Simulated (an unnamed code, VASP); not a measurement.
**H23C35 (amorphous C:H with 40 at. % H) in two plane-wave programs**

Wanted: the spread between two codes on one cell, functional and k mesh. Of the first pair: The structure shown is the start of the unnamed-code relaxation below; VASP solves that cell, so the two are compared at the walk's first step.

Method: plane waves, with VASP 6.6.1 beside it; PBE with D3(BJ), in the unnamed code.

## Step 1: Starting point

The cell holds 116 atoms: 70 C and 46 H. Cell: a = 10.097 Å, b = 10.097 Å, c = 10.097 Å, α = 90.0°, β = 90.0°, γ = 90.0°. 116 atoms (70 C, 46 H) packed at random and pushed apart as soft spheres at 1.43 g/cm^3; MD (Langevin at fixed volume unless said) with the MACE-MP-0b2 small potential (Batatia et al., arXiv:2401.00096), steps of 0.6 fs: 0.273 ps at 4500 K, 4500 to 2700 K in 0.273 ps, 2700 to 300 K in 0.78 ps; then atoms relaxed.

## Step 2: unnamed code: relaxation, PBE with D3(BJ)

The unnamed code runs on its default PAW (the set named soft_2) files.

The two programs are compared at the cell with which this relaxation starts, whose forces are those of its first step.

Input file input.yaml:

```yaml
crystal:
  lattice:
    - [10.09718, 0.0, 0.0]
    - [0.0, 10.09718, 0.0]
    - [0.0, 0.0, 10.09718]
  atoms:
    - { symbol: C, position: [0.92854, 0.38316, 0.70571] }
    - { symbol: C, position: [0.32237, 0.02023, 0.95242] }
    - { symbol: C, position: [0.10141, 0.65444, 0.74615] }
    - { symbol: C, position: [0.48037, 0.6425, 0.23296] }
    - { symbol: C, position: [0.93054, 0.26787, 0.63536] }
    - { symbol: C, position: [0.89073, 0.52353, 0.66083] }
    - { symbol: C, position: [0.49227, 0.46017, 0.05555] }
    - { symbol: C, position: [0.9523, 0.62258, 0.76204] }
    - { symbol: C, position: [0.55551, 0.77468, 0.01943] }
    - { symbol: C, position: [0.13019, 0.6607, 0.50723] }
    - { symbol: C, position: [0.63244, 0.39057, 0.04309] }
    - { symbol: C, position: [0.8816, 0.8832, 0.79745] }
    - { symbol: C, position: [0.74687, 0.30554, 0.38941] }
    - { symbol: C, position: [0.50767, 0.64944, 0.59445] }
    - { symbol: C, position: [0.62979, 0.30094, 0.9276] }
    - { symbol: C, position: [0.42568, 0.25836, 0.2499] }
    - { symbol: C, position: [0.48049, 0.82951, 0.91477] }
    - { symbol: C, position: [0.7643, 0.4754, 0.0561] }
    - { symbol: C, position: [0.72504, 0.38039, 0.26366] }
    - { symbol: C, position: [0.53186, 0.50099, 0.62631] }
    - { symbol: C, position: [0.16408, 0.62706, 0.86464] }
    - { symbol: C, position: [0.27218, 0.92317, 0.62887] }
    - { symbol: C, position: [0.79973, 0.7818, 0.37904] }
    - { symbol: C, position: [0.58904, 0.33415, 0.80112] }
    - { symbol: C, position: [0.98572, 0.19787, 0.41768] }
    - { symbol: C, position: [0.16227, 0.52195, 0.17758] }
    - { symbol: C, position: [0.86367, 0.73627, 0.81358] }
    - { symbol: C, position: [0.3025, 0.48153, 0.49419] }
    - { symbol: C, position: [0.34588, 0.8235, 0.11073] }
    - { symbol: C, position: [0.64378, 0.32269, 0.49204] }
[... 80 atom lines left out ...]
    - { symbol: H, position: [0.41207, 0.67038, 0.31306] }
    - { symbol: H, position: [0.47205, 0.65892, 0.49217] }
    - { symbol: H, position: [0.90194, 0.82093, 0.37966] }
    - { symbol: H, position: [0.0365, 0.6898, 0.14719] }
    - { symbol: H, position: [0.75738, 0.00099, 0.50517] }
    - { symbol: H, position: [0.93932, 0.06537, 0.88975] }
kpoints:
  mp_grid: { grid: [1, 1, 1] }
hamiltonian:
  xc: pbe
  dispersion: d3bj
scf:
  occupations: { method: fermi_dirac, width: 0.025 }
output:
  forces: true
relax:
  f_tol: 0.04
  max_steps: 250
  cell: {}
```

Started as:

```sh
dft run input.yaml --threads 4 --pin off --max-ram 8192MiB --backend cpu --events-out ev --progress --plain --runs-dir out
```

Numbers of over 12 decimals in the logs are rounded to 6 here.

What it wrote:

```text
Engine: dft, aarch64-unknown-linux-gnu
Pseudopotentials: kind: paw
Pseudopotential: C, paw, valence charge 4, recommended cutoff 420 eV (normal), C.paw
Pseudopotential: H, paw, valence charge 1, recommended cutoff 420 eV (normal), H.paw
Functional definition: PBE
  parameter kappa = 0.804
  parameter beta = 0.066725
  exchange = pbe_x(kappa = kappa, mu = beta*pi^2/3)
  correlation = pbe_c(beta = beta)
Crystal: 116 atoms, lattice volume = 1029.438 Å³
Basis set: ecut = 420 eV, 20005 PW (Γ), exchange–correlation on 144×144×144 points (8 copies of the dense FFT grid, shifted against one another)
Bands: 279, of which v1, the nominal top of the filled ones, is band 163 counted from 1 (162 counted from 0)
Symmetry: 1 space group operations
Space group: P1 (ITA 1), of the structure as read, at distance tolerance 1.0e-4 Å
k-points: 1
Non-local potential: C, projectors of the file, l = 0: 2, l = 1: 2, l = 2: 1
Non-local potential: H, projectors of the file, l = 0: 2, l = 1: 1
PAW form: soft (Blöchl's): semilocal exchange-correlation on the pseudo side does not see the compensation charge
PAW one-centre angular grid: C, 110 points (default); XC on 64 Gauss nodes
PAW one-centre angular grid: H, 110 points (default); XC on 64 Gauss nodes
Initial density: superposition of atomic densities (neutral atoms: chi_scale 0, normalization atom), corrected by the library's trained network
Initial wavefunctions: pseudopotential atomic-orbital guess
Functional: x = pbe(κ = 0.804, μ = 0.219515), c = pbe(β = 0.066725)
SCF iter   1: F=—  HF=-18267.955942 eV  |F-HF|=—  |Δ(HF+E_count)|=         —  Δρ=1.92e-2  dr2=9.17e0  ethr=1.77e-3  ⟨swp⟩=6.0  Hψ=1260  notcnv=0  defer=53
preconditioner: auto → LDOS  [insulator: Δε(μ)=0.115 eV  Ē_g=15.001 eV  σ=0.025 eV  W_gap=0.82  n_scr=202 (ndim 8)  ℏωp=20.9 eV  f_vac=0.138  D(μ)=14.66/eV (n_scr^D=80)  ε∞_Penn≈2.9  β→1.0]
SCF iter   2: F=—  HF=-18267.587844 eV  |F-HF|=—  |Δ(HF+E_count)|=   3.68e-1  Δρ=1.88e-2  dr2=9.65e0  ethr=1.77e-3  ⟨swp⟩=3.0  Hψ=431  notcnv=0  defer=100
SCF iter   3: F=—  HF=-18267.210392 eV  |F-HF|=—  |Δ(HF+E_count)|=   3.77e-1  Δρ=5.95e-3  dr2=7.91e-1  ethr=1.77e-3  ⟨swp⟩=2.0  Hψ=204  notcnv=0  defer=100
SCF iter   4: F=—  HF=-18267.164066 eV  |F-HF|=—  |Δ(HF+E_count)|=   4.63e-2  Δρ=2.52e-3  dr2=1.20e-1  ethr=2.43e-4  ⟨swp⟩=2.0  Hψ=192  notcnv=0  defer=100
SCF iter   5: F=—  HF=-18267.158843 eV  |F-HF|=—  |Δ(HF+E_count)|=   5.22e-3  Δρ=1.64e-3  dr2=3.79e-2  ethr=3.69e-5  ⟨swp⟩=2.0  Hψ=413  notcnv=0  defer=100
SCF iter   6: F=—  HF=-18267.156023 eV  |F-HF|=—  |Δ(HF+E_count)|=   2.82e-3  Δρ=9.76e-4  dr2=1.67e-2  ethr=1.16e-5  ⟨swp⟩=2.0  Hψ=325  notcnv=0  defer=100
SCF iter   7: F=—  HF=-18267.154850 eV  |F-HF|=—  |Δ(HF+E_count)|=   1.17e-3  Δρ=6.25e-4  dr2=7.22e-3  ethr=5.11e-6  ⟨swp⟩=2.0  Hψ=197  notcnv=0  defer=100
SCF iter   8: F=—  HF=-18267.154278 eV  |F-HF|=—  |Δ(HF+E_count)|=   5.72e-4  Δρ=3.58e-4  dr2=2.25e-3  ethr=2.22e-6  ⟨swp⟩=2.0  Hψ=206  notcnv=0  defer=100
SCF iter   9: F=—  HF=-18267.154141 eV  |F-HF|=—  |Δ(HF+E_count)|=   1.37e-4  Δρ=2.20e-4  dr2=7.92e-4  ethr=6.91e-7  ⟨swp⟩=2.0  Hψ=266  notcnv=0  defer=100
SCF iter  10: F=—  HF=-18267.154072 eV  |F-HF|=—  |Δ(HF+E_count)|=   6.93e-5  Δρ=1.36e-4  dr2=3.29e-4  ethr=2.43e-7  ⟨swp⟩=2.0  Hψ=308  notcnv=0  defer=100
SCF iter  11: F=—  HF=-18267.154024 eV  |F-HF|=—  |Δ(HF+E_count)|=   4.81e-5  Δρ=7.54e-5  dr2=1.02e-4  ethr=1.01e-7  ⟨swp⟩=2.0  Hψ=206  notcnv=0  defer=100
SCF iter  12: F=—  HF=-18267.154016 eV  |F-HF|=—  |Δ(HF+E_count)|=   7.44e-6  Δρ=4.73e-5  dr2=3.64e-5  ethr=3.12e-8  ⟨swp⟩=2.0  Hψ=270  notcnv=0  defer=100
SCF iter  13: F=—  HF=-18267.155189 eV  |F-HF|=—  |Δ(HF+E_count)|=   1.17e-3  Δρ=2.85e-5  dr2=1.42e-5  ethr=1.12e-8  ⟨swp⟩=2.0  Hψ=308  notcnv=0  defer=100
SCF iter  14: F=—  HF=-18267.155188 eV  |F-HF|=—  |Δ(HF+E_count)|=   1.07e-6  Δρ=1.93e-5  dr2=6.68e-6  ethr=4.37e-9  ⟨swp⟩=2.0  Hψ=206  notcnv=0  defer=100
SCF iter  15: F=—  HF=-18267.155187 eV  |F-HF|=—  |Δ(HF+E_count)|=   6.49e-7  Δρ=1.20e-5  dr2=2.72e-6  ethr=2.05e-9  ⟨swp⟩=2.0  Hψ=317  notcnv=0  defer=100
SCF iter  16: F=—  HF=-18267.155187 eV  |F-HF|=—  |Δ(HF+E_count)|=   2.38e-7  Δρ=6.93e-6  dr2=8.28e-7  ethr=8.35e-10  ⟨swp⟩=2.0  Hψ=233  notcnv=0  defer=100
SCF iter  17: F=—  HF=-18267.155187 eV  |F-HF|=—  |Δ(HF+E_count)|=   8.60e-8  Δρ=3.93e-6  dr2=2.88e-7  ethr=2.54e-10  ⟨swp⟩=2.0  Hψ=307  notcnv=0  defer=100
SCF iter  18: F=—  HF=-18267.155187 eV  |F-HF|=—  |Δ(HF+E_count)|=   1.11e-8  Δρ=2.60e-6  dr2=1.19e-7  ethr=8.83e-11  ⟨swp⟩=3.0  Hψ=357  notcnv=0  defer=100
SCF iter  19: F=-18267.155187 eV  HF=-18267.155187 eV  |F-HF|=3.06e-8  |Δ(HF+E_count)|=   9.12e-9  Δρ=1.46e-6  dr2=3.90e-8  ethr=3.07e-11  ⟨swp⟩=3.0  Hψ=607  notcnv=0
SCF 1 converged in 19 iterations: F = -18267.155187 eV  dr2 = 3.90e-8
[...]
- { symbol: C, position: [0.118998, 0.615397, 0.511009] }
    - { symbol: C, position: [0.634210, 0.369714, 0.065927] }
    - { symbol: C, position: [0.938911, 0.891576, 0.825957] }
    - { symbol: C, position: [0.724227, 0.291970, 0.415604] }
    - { symbol: C, position: [0.510864, 0.641371, 0.599376] }
    - { symbol: C, position: [0.632865, 0.281146, 0.957791] }
    - { symbol: C, position: [0.410160, 0.244403, 0.284250] }
    - { symbol: C, position: [0.482405, 0.832347, 0.865917] }
    - { symbol: C, position: [0.764393, 0.466580, 0.077148] }
    - { symbol: C, position: [0.698940, 0.373046, 0.285961] }
    - { symbol: C, position: [0.519016, 0.475378, 0.635073] }
    - { symbol: C, position: [0.160853, 0.620186, 0.839836] }
    - { symbol: C, position: [0.263047, 0.909939, 0.639892] }
    - { symbol: C, position: [0.812005, 0.912116, 0.296159] }
    - { symbol: C, position: [0.596129, 0.305427, 0.831007] }
    - { symbol: C, position: [0.972453, 0.213509, 0.457317] }
    - { symbol: C, position: [0.103956, 0.510835, 0.194603] }
    - { symbol: C, position: [0.867624, 0.750714, 0.798097] }
    - { symbol: C, position: [0.314247, 0.490510, 0.475635] }
    - { symbol: C, position: [0.364185, 0.837341, 0.051572] }
    - { symbol: C, position: [0.635787, 0.309063, 0.516196] }
    - { symbol: C, position: [0.527301, 0.400626, 0.519303] }
    - { symbol: C, position: [0.697223, 0.760307, -0.013485] }
    - { symbol: C, position: [0.828654, 0.554253, 0.965364] }
[...]
- { symbol: C, position: [0.512106, 0.187987, 0.229309] }
    - { symbol: C, position: [0.136756, 0.597300, 0.068567] }
    - { symbol: C, position: [0.293635, 0.149222, 0.320676] }
    - { symbol: C, position: [0.428263, 0.740234, 0.662046] }
    - { symbol: C, position: [0.809309, 0.165139, 0.605962] }
    - { symbol: C, position: [0.539479, 0.434294, 0.762460] }
    - { symbol: C, position: [0.796975, -0.0035526, 0.629898] }
    - { symbol: C, position: [0.800208, 0.459452, 0.200366] }
    - { symbol: H, position: [-0.010299, 0.200394, 0.261132] }
    - { symbol: H, position: [0.267666, 0.630717, 0.841955] }
    - { symbol: H, position: [0.705257, 0.120527, 0.814189] }
    - { symbol: H, position: [0.424456, 0.370067, 0.044071] }
    - { symbol: H, position: [0.684882, 0.181226, 0.984199] }
    - { symbol: H, position: [0.776253, 0.836724, 0.379447] }
    - { symbol: H, position: [0.753143, 0.505902, 0.731670] }
    - { symbol: H, position: [0.014363, 0.585544, 0.506017] }
    - { symbol: H, position: [0.915409, 0.276317, 0.928965] }
    - { symbol: H, position: [0.425002, 0.109607, -0.041319] }
    - { symbol: H, position: [0.236120, 0.172529, 0.662175] }
    - { symbol: H, position: [0.215066, 0.302142, 0.105818] }
    - { symbol: H, position: [0.310635, 0.032106, 0.324487] }
    - { symbol: H, position: [0.049607, 0.233506, 0.097229] }
    - { symbol: H, position: [0.095253, 0.333681, 0.572680] }
    - { symbol: H, position: [0.592600, 0.680165, 0.245166] }
    - { symbol: H, position: [1.067649, 0.905297, 0.985103] }
    - { symbol: H, position: [0.881345, 0.522356, 0.238734] }
    - { symbol: H, position: [0.638306, 0.461561, 0.308124] }
    - { symbol: H, position: [0.499500, 0.546004, 0.992190] }
    - { symbol: H, position: [0.513762, 0.965082, 0.683656] }
    - { symbol: H, position: [0.265816, 0.097756, 0.887141] }
    - { symbol: H, position: [0.495266, 0.082090, 0.193651] }
    - { symbol: H, position: [0.914927, 0.890048, 0.285334] }
[...]
- { symbol: H, position: [0.192357, 0.368151, 0.858773] }
    - { symbol: H, position: [0.038122, 0.413433, 0.193704] }
    - { symbol: H, position: [0.426302, 0.694367, 0.277594] }
    - { symbol: H, position: [0.488110, 0.664727, 0.497880] }
    - { symbol: H, position: [0.807354, 1.023066, 0.321132] }
    - { symbol: H, position: [0.096662, 0.705729, 0.061773] }
    - { symbol: H, position: [0.728567, -0.047282, 0.561667] }
    - { symbol: H, position: [1.025859, 0.080525, 0.887301] }
```

The job ended after 5.6 min (4 threads of Arm Neoverse V2, shared host; peak memory 1.2 GiB).

## Step 3: VASP: single point, PBE with D3(BJ), start cell, pair 1

The same cell, functional, mesh and smearing now go to VASP, with its own data sets.

Lines of VASP's logs that name or quote its potential files are left out.

Input file INCAR:

```
SYSTEM = H23C35
PREC = Accurate
ENCUT = 520
EDIFF = 1E-06
NELM = 120
ISMEAR = -1
SIGMA = 0.025
LREAL = Auto
ALGO = Normal
GGA = PE
IVDW = 12
NBANDS = 256
LORBIT = 11
LWAVE = .FALSE.
LCHARG = .FALSE.
ISIF = 2
LASPH = .TRUE.
GGA_COMPAT = .FALSE.
EFERMI = MIDGAP
NCORE = 4
```

Input file POSCAR:

```
H23C35
1.0
   10.0971800000      0.0000000000      0.0000000000
    0.0000000000     10.0971800000      0.0000000000
    0.0000000000      0.0000000000     10.0971800000
C H
70 46
Direct
    0.9285364825      0.3831564853      0.7057118918
    0.3223672352      0.0202333721      0.9524243403
    0.1014144543      0.6544401506      0.7461489247
    0.4803717474      0.6424962217      0.2329561323
    0.9305370410      0.2678668698      0.6353556141
    0.8907338485      0.5235323130      0.6608280728
    0.4922661575      0.4601680865      0.0555501635
    0.9522955914      0.6225797698      0.7620444520
    0.5555115389      0.7746816438      0.0194311679
    0.1301947673      0.6606993240      0.5072307317
    0.6324439101      0.3905743980      0.0430912393
    0.8816025861      0.8831970907      0.7974503772
    0.7468718989      0.3055407549      0.3894057549
    0.5076664970      0.6494387542      0.5944531047
    0.6297897037      0.3009355087      0.9275956257
    0.4256832106      0.2583592647      0.2499014576
    0.4804905924      0.8295088332      0.9147702626
    0.7643025082      0.4754000622      0.0561047738
    0.7250440222      0.3803933375      0.2636577738
    0.5318613712      0.5009913659      0.6263134855
    0.1640755142      0.6270562672      0.8646374532
    0.2721750033      0.9231686471      0.6288686544
    0.7997282410      0.7818024439      0.3790365231
    0.5890357506      0.3341527040      0.8011246705
    0.9857207656      0.1978671273      0.4176809763
    0.1622730307      0.5219477121      0.1775842364
    0.8636668852      0.7362748807      0.8135835946
    0.3025003021      0.4815304867      0.4941874860
    0.3458787503      0.8234972537      0.1107338881
    0.6437837099      0.3226940591      0.4920383711
[... 80 atom lines left out ...]
    0.4120655470      0.6703752929      0.3130577052
    0.4720525929      0.6589166480      0.4921671199
    0.9019448995      0.8209321811      0.3796604597
    0.0364953383      0.6897965571      0.1471896114
    0.7573797833      0.0009903755      0.5051707506
    0.9393216720      0.0653746888      0.8897533767
```

Input file KPOINTS:

```
Automatic mesh
0
Gamma
1 1 1
0 0 0
```

Potentials, in the order of the species: C and H (PBE family, release 64).

Started as:

```sh
mpirun -np 16 vasp_gam
```

What it wrote:

```text
[banner, memory and clock lines left out]
running   16 mpi-ranks, on    1 nodes
[...]
LDA part: xc-table for (Slater+PW92), standard interpolation
 POSCAR, INCAR and KPOINTS ok, starting setup
[...]
entering main loop
       N       E                     dE             d eps       ncg     rms          rms(c)
DAV:   1     0.206569662329E+04    0.20657E+04   -0.17418E+05   520   0.121E+03
DAV:   2    -0.593527655082E+03   -0.26592E+04   -0.24942E+04   640   0.283E+02
DAV:   3    -0.818439289625E+03   -0.22491E+03   -0.22060E+03   640   0.812E+01
DAV:   4    -0.824038527611E+03   -0.55992E+01   -0.55716E+01   632   0.141E+01
[...]
DAV:  25    -0.762094546992E+03   -0.37633E-05   -0.23764E-04   584   0.162E-02    0.207E-02
DAV:  26    -0.762094551635E+03   -0.46436E-05   -0.28523E-05   568   0.789E-03    0.667E-03
DAV:  27    -0.762094552617E+03   -0.98154E-06   -0.32203E-06   432   0.321E-03
   1 F= -.77267121E+03 E0= -.77261360E+03  d E =-.115229E+00
```

OUTCAR, selected parts (step 3):

```text
  FREE ENERGIE OF THE ION-ELECTRON SYSTEM (eV)
  ---------------------------------------------------
  free  energy   TOTEN  =      -772.6712130560 eV

  energy  without entropy=     -772.5559843675  energy(sigma->0) =     -772.61359871
```

Dispersion corrections of this kind ignore metallic screening and tend to overbind metals.

(Part 1 of 2 ends here.)

[Lines on the potential files, build, host, timing and source positions are cut from VASP's logs without a mark.]

[Logs are printed without paths, hosts, clocks, repeated set-up lines and the standing remarks that a program may print on its own settings, such as how far it seeks lower states.]

[Hosts, paths, dates, database ids (printed as entryN), source tags and the programs' standing remarks are cut or masked in the printed files.]

[VASP runs that did not converge can be left out without a line of their own.]
